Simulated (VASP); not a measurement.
# FeCO3 (Siderite) (R-3c) in VASP: electric field gradients with r2SCAN

Aim: the electric field gradients of FeCO3 (Siderite) with r2SCAN.

All numbers are computed with VASP 6.6.1; they aren't measurements. Logs are shortened: lines on timing, memory, paths and dates and some standing lists are left out, and cuts for length are marked.

### 1 The structure

Symmetry: R-3c, No. 167, trigonal system. The conventional cell has a = 4.689 Å, b = 4.689 Å, c = 15.373 Å, α = 90.00°, β = 90.00°, γ = 120.00°. Fe (site symmetry -3) has 6 O at 2.14 Å as nearest neighbours. C (site symmetry 32) is surrounded by 3 O at 1.29 Å. Around O (site symmetry 2) lie 1 C at 1.29 Å.

### 2 Electric field gradients, r2SCAN, collinear spin, ferromagnetic start

Contents of INCAR:

```
SYSTEM = FeCO3
ALGO     = Normal         ! electronic algorithm
EDIFF    = 1E-7           ! SCF threshold, eV
ENCUT    = 520            ! plane-wave cutoff, eV
ISIF     = 2              ! what is computed and relaxed
ISMEAR   = -1             ! smearing method
ISPIN    = 2              ! spin polarisation
LASPH    = .TRUE.         ! aspherical terms in the spheres
LCHARG   = .FALSE.        ! write CHGCAR
LEFG     = .TRUE.       
LMAXMIX  = 4              ! l up to which the mixer works
LMIXTAU  = .TRUE.       
LORBIT   = 11             ! projections on sites
LREAL    = .FALSE.        ! projectors in reciprocal space
LWAVE    = .FALSE.        ! write WAVECAR
MAGMOM   = 4 4 0 0 0 0 0 0 0 0 ! initial moments
METAGGA  = R2SCAN         ! meta-GGA
NELM     = 100            ! most SCF steps
PREC     = Accurate       ! precision mode
SIGMA    = 0.05           ! smearing width, eV
```

Contents of KPOINTS:

```
k-points
0
G
  9 9 9
  0 0 0
```

Contents of POSCAR:

```
FeCO3
1.0
    2.3443500000      1.3535111036      5.1243333333
   -2.3443500000      1.3535111036      5.1243333333
    0.0000000000     -2.7070222071      5.1243333333
Fe C O
2 2 6
Direct
    0.0000000000      0.0000000000      0.0000000000
    0.5000000000      0.5000000000      0.5000000000
    0.2500000000      0.2500000000      0.2500000000
    0.7500000000      0.7500000000      0.7500000000
    0.5243000000      0.9757000000      0.2500000000
    0.2500000000      0.5243000000      0.9757000000
    0.9757000000      0.2500000000      0.5243000000
    0.4757000000      0.0243000000      0.7500000000
    0.7500000000      0.4757000000      0.0243000000
    0.0243000000      0.7500000000      0.4757000000
```

Potentials or basis: VASP PAW PBE potentials, release 64 (Fe, C, O).

Launch:

```console
$ cat potpaw_PBE.64/Fe/POTCAR potpaw_PBE.64/C/POTCAR potpaw_PBE.64/O/POTCAR > POTCAR
$ mpirun -np 1 vasp_std > vasp.out
```

OUTCAR:

```text
SYSTEM = FeCO3
   EDIFF = 1E-7
   ENCUT = 520
   ISIF = 2
   ISMEAR = -1
   ISPIN = 2
   LASPH = .TRUE.
   LORBIT = 11
   LREAL = .FALSE.
   METAGGA = R2SCAN
   NELM = 100
   PREC = Accurate

 ion  position               nearest neighbor table
   1  0.000  0.000  0.000-   7 2.14  10 2.14   8 2.14   5 2.14   9 2.14   6 2.14
   2  0.500  0.500  0.500-   6 2.14   9 2.14   8 2.14   5 2.14   7 2.14  10 2.14
   3  0.250  0.250  0.250-   6 1.29   7 1.29   5 1.29
   4  0.750  0.750  0.750-   9 1.29  10 1.29   8 1.29
   5  0.524  0.976  0.250-   3 1.29   2 2.14   1 2.14
   6  0.250  0.524  0.976-   3 1.29   2 2.14   1 2.14
   7  0.976  0.250  0.524-   3 1.29   1 2.14   2 2.14
   8  0.476  0.024  0.750-   4 1.29   2 2.14   1 2.14
   9  0.750  0.476  0.024-   4 1.29   2 2.14   1 2.14
  10  0.024  0.750  0.476-   4 1.29   1 2.14   2 2.14

  LATTYP: Found a trigonal (rhomboedric) cell.
 ALAT       =     5.7954086431
 COS(alpha) =     0.6727295694

  Lattice vectors:

 A1 = (   2.3443500000,   1.3535111036,   5.1243333333)
 A2 = (  -2.3443500000,   1.3535111036,   5.1243333333)
 A3 = (   0.0000000000,  -2.7070222071,   5.1243333333)

Analysis of symmetry for initial positions (statically):
=====================================================================
 Subroutine PRICEL returns:
 Original cell was already a primitive cell.

 Routine SETGRP: Setting up the symmetry group for a
 trigonal (rhombohedral) supercell.

 Subroutine GETGRP returns: Found 12 space group operations
 (whereof  6 operations were pure point group operations)
 out of a pool of 12 trial point group operations.

The static configuration has the point symmetry S_6 .
 The point group associated with its full space group is D_3d.

Analysis of symmetry for dynamics (positions and initial velocities):
=====================================================================
 Subroutine PRICEL returns:
 Original cell was already a primitive cell.

 Routine SETGRP: Setting up the symmetry group for a
 trigonal (rhombohedral) supercell.

 Subroutine GETGRP returns: Found 12 space group operations
 (whereof  6 operations were pure point group operations)
 out of a pool of 12 trial point group operations.

The dynamic configuration has the point symmetry S_6 .
 The point group associated with its full space group is D_3d.

Analysis of structural, dynamic, and magnetic symmetry:
=====================================================================
 Subroutine PRICEL returns:
 Original cell was already a primitive cell.

 Routine SETGRP: Setting up the symmetry group for a
 trigonal (rhombohedral) supercell.

 Subroutine GETGRP returns: Found 12 space group operations
 (whereof  6 operations were pure point group operations)
 out of a pool of 12 trial point group operations.

The overall configuration has the point symmetry S_6 .
 The point group associated with its full space group is D_3d.

 Subroutine INISYM returns: Found 12 space group operations
 (whereof  6 operations are pure point group operations),
 and found     1 'primitive' translations

----------------------------------------------------------------------------------------

                                     Primitive cell

  volume of cell :      97.5602

  direct lattice vectors                    reciprocal lattice vectors
     2.344350000  1.353511104  5.124333333     0.213278734  0.123136534  0.065049112
    -2.344350000  1.353511104  5.124333333    -0.213278734  0.123136534  0.065049112
     0.000000000 -2.707022207  5.124333333     0.000000000 -0.246273069  0.065049112

  length of vectors
     5.795408643  5.795408643  5.795408643     0.254719083  0.254719083  0.254719083

  position of ions in fractional coordinates (direct lattice)
     0.000000000  0.000000000  0.000000000
     0.500000000  0.500000000  0.500000000
     0.250000000  0.250000000  0.250000000
     0.750000000  0.750000000  0.750000000
     0.524300000  0.975700000  0.250000000
[... 149 lines left out ...]
  band No.  band energies     occupation
      1     -21.8351      1.00000
      2     -21.3844      1.00000
      3     -18.3257      1.00000
      4     -18.3257      1.00000
      5     -18.1404      1.00000
      6     -18.1404      1.00000
[... 1021 lines left out ...]
     39      11.3999      0.00000
     40      12.6150      0.00000

 [... further k-points ...]

 spin component 2

 k-point     1 :       0.0000    0.0000    0.0000
  band No.  band energies     occupation
      1     -21.7072      1.00000
      2     -21.2550      1.00000
      3     -18.1747      1.00000
      4     -18.1747      1.00000
      5     -17.9947      1.00000
      6     -17.9947      1.00000
[... 1021 lines left out ...]
     39      12.6030      0.00000
     40      13.0867      0.00000

 [... further k-points ...]

------------------------ aborting loop because EDIFF is reached ----------------------------------------

  FORCE on cell =-STRESS in cart. coord.  units (eV):
  Direction    XX          YY          ZZ          XY          YZ          ZX
  --------------------------------------------------------------------------------------
  -------------------------------------------------------------------------------------
  Total        0.8294774      0.8294774     -1.9213259      0.0000000     -0.0000000      0.0000000
  in kB       13.6220428     13.6220428    -31.5528602      0.0000000     -0.0000000      0.0000000
  external PRESSURE =      -1.4362582 kB  Pullay stress =       0.0000000 kB

 VOLUME and BASIS-vectors are now :
 -----------------------------------------------------------------------------
  energy-cutoff  :      520.00
  volume of cell :       97.56
      direct lattice vectors                 reciprocal lattice vectors
     2.344350000  1.353511104  5.124333333     0.213278734  0.123136534  0.065049112
    -2.344350000  1.353511104  5.124333333    -0.213278734  0.123136534  0.065049112
     0.000000000 -2.707022207  5.124333333     0.000000000 -0.246273069  0.065049112

 POSITION                                       TOTAL-FORCE (eV/Angst)
 -----------------------------------------------------------------------------------
      0.00000      0.00000      0.00000        -0.000000     -0.000000      0.000000
      0.00000      0.00000      7.68650        -0.000000     -0.000000      0.000000
      0.00000      0.00000      3.84325        -0.000000     -0.000000      0.000000
      0.00000      0.00000     11.52975        -0.000000     -0.000000      0.000000
     -1.05824      1.35351      8.96758         0.416685     -0.000000     -0.000000
     -0.64306     -1.59322      8.96758        -0.208343      0.360860      0.000000
      1.70129      0.23971      8.96758        -0.208343     -0.360860      0.000000
      1.05824     -1.35351      6.40542        -0.416685     -0.000000     -0.000000
      0.64306      1.59322      6.40542         0.208343     -0.360860      0.000000
     -1.70129     -0.23971      6.40542         0.208343      0.360860      0.000000
 -----------------------------------------------------------------------------------
    total drift:                               -0.000000      0.000000     -0.000000

  FREE ENERGIE OF THE ION-ELECTRON SYSTEM (eV)
  ---------------------------------------------------
  free  energy   TOTEN  =       -98.2153183315 eV

  energy  without entropy=      -98.1357282708  energy(sigma->0) =      -98.17552330

 Electric field gradients (V/A^2)
---------------------------------------------------------------------
 ion       V_xx      V_yy      V_zz      V_xy      V_xz      V_yz
---------------------------------------------------------------------
   1     -28.873   -28.873    57.745     0.000    -0.000    -0.000
   2     -28.873   -28.873    57.745    -0.000     0.000    -0.000
   3     -19.501   -19.501    39.002    -0.000    -0.000    -0.000
   4     -19.501   -19.501    39.002     0.000    -0.000    -0.000
   5     117.767  -111.868    -5.899     0.000    -0.000    24.523
   6     -54.459    60.358    -5.899   -99.435   -21.237   -12.261
   7     -54.459    60.358    -5.899    99.435    21.237   -12.261
   8     117.767  -111.868    -5.899    -0.000    -0.000    24.523
   9     -54.459    60.358    -5.899   -99.435   -21.237   -12.261
  10     -54.459    60.358    -5.899    99.435    21.237   -12.261
---------------------------------------------------------------------

 Electric field gradients after diagonalization (V/A^2)
 (convention: |V_zz| > |V_xx| > |V_yy|)
----------------------------------------------------------------------
 ion       V_xx      V_yy      V_zz     asymmetry (V_yy - V_xx)/ V_zz
----------------------------------------------------------------------
   1     -28.873   -28.873    57.745       0.000
   2     -28.873   -28.873    57.745       0.000
   3     -19.501   -19.501    39.002       0.000
   4     -19.501   -19.501    39.002       0.000
   5    -117.268    -0.499   117.767       0.992
   6    -117.268    -0.499   117.767       0.992
   7    -117.268    -0.499   117.767       0.992
   8    -117.268    -0.499   117.767       0.992
   9    -117.268    -0.499   117.767       0.992
  10    -117.268    -0.499   117.767       0.992
----------------------------------------------------------------------

           NMR quadrupolar parameters

 Cq : quadrupolar parameter    Cq=e*Q*V_zz/h
 eta: asymmetry parameters     (V_yy - V_xx)/ V_zz
 Q  : nuclear electric quadrupole moment in mb (millibarn)
----------------------------------------------------------------------
 ion       Cq(MHz)       eta       Q (mb)
----------------------------------------------------------------------
   1       0.140       0.000       1.000
   2       0.140       0.000       1.000
   3       0.094       0.000       1.000
   4       0.094       0.000       1.000
   5       0.285       0.992       1.000
   6       0.285       0.992       1.000
   7       0.285       0.992       1.000
   8       0.285       0.992       1.000
   9       0.285       0.992       1.000
  10       0.285       0.992       1.000
----------------------------------------------------------------------

 total charge

# of ion       s       p       d       tot
------------------------------------------
    1        0.244   0.315   6.027   6.586
    2        0.244   0.315   6.027   6.586
    3        0.866   1.690   0.000   2.556
    4        0.866   1.690   0.000   2.556
    5        1.570   3.627   0.000   5.197
    6        1.570   3.627   0.000   5.197
    7        1.570   3.627   0.000   5.197
    8        1.570   3.627   0.000   5.197
    9        1.570   3.627   0.000   5.197
   10        1.570   3.627   0.000   5.197
--------------------------------------------------
tot         11.642  25.771  12.054  49.467

 magnetization (x)

# of ion       s       p       d       tot
------------------------------------------
    1        0.020   0.015   3.646   3.681
    2        0.020   0.015   3.646   3.681
    3        0.002   0.016   0.000   0.018
    4        0.002   0.016   0.000   0.018
    5        0.010   0.060   0.000   0.070
    6        0.010   0.060   0.000   0.070
    7        0.010   0.060   0.000   0.070
    8        0.010   0.060   0.000   0.070
    9        0.010   0.060   0.000   0.070
   10        0.010   0.060   0.000   0.070
--------------------------------------------------
tot          0.102   0.422   7.291   7.816
```

It took 63 min on 1 thread of Intel Xeon 6975P-C (Granite Rapids), shared host; peak memory 0.78 GiB.

Results:

```yaml
Free_energy: -98.2153 eV
Pressure: -0.1 GPa
Largest_force: 0.417 eV/Å
Band_gap_on_the_k_mesh: none (metal or under the smearing width)
Net_moment: 8.00 μB per cell
Site_moments: Fe +3.68; C +0.02; O +0.07 μB
Valence_electrons_inside_the_program's_atomic_spheres: Fe 6.59; C 2.56; O 5.20
```

Forces in eV/Å, atoms in the order of the input:
```
Fe   0.000  0.000  0.000
Fe   0.000  0.000  0.000
C    0.000  0.000  0.000
C    0.000  0.000  0.000
O    0.417  0.000  0.000
O   -0.208  0.361  0.000
O   -0.208 -0.361  0.000
O   -0.417  0.000  0.000
O    0.208 -0.361  0.000
O    0.208  0.361  0.000
```

Electric field gradients, principal values (V/Å²):
```csv
atom,Vxx,Vyy,Vzz
1 Fe,-28.873,-28.873,57.745
2 Fe,-28.873,-28.873,57.745
3 C,-19.501,-19.501,39.002
4 C,-19.501,-19.501,39.002
5 O,-0.499,-117.268,117.767
6 O,-0.499,-117.268,117.767
7 O,-0.499,-117.268,117.767
8 O,-0.499,-117.268,117.767
9 O,-0.499,-117.268,117.767
10 O,-0.499,-117.268,117.767
```

Caveat: the PAW data sets were made with another functional, which shifts forces and pressure a little; semilocal functionals often make such compounds metallic where correlation or magnetic order opens a gap, which also shifts bond lengths; only a ferromagnetic start was run, and an antiferromagnetic order may lie lower in energy. With open d or f shells a metallic result of r2SCAN can be an artefact of self-interaction; +U or a hybrid may open a gap.
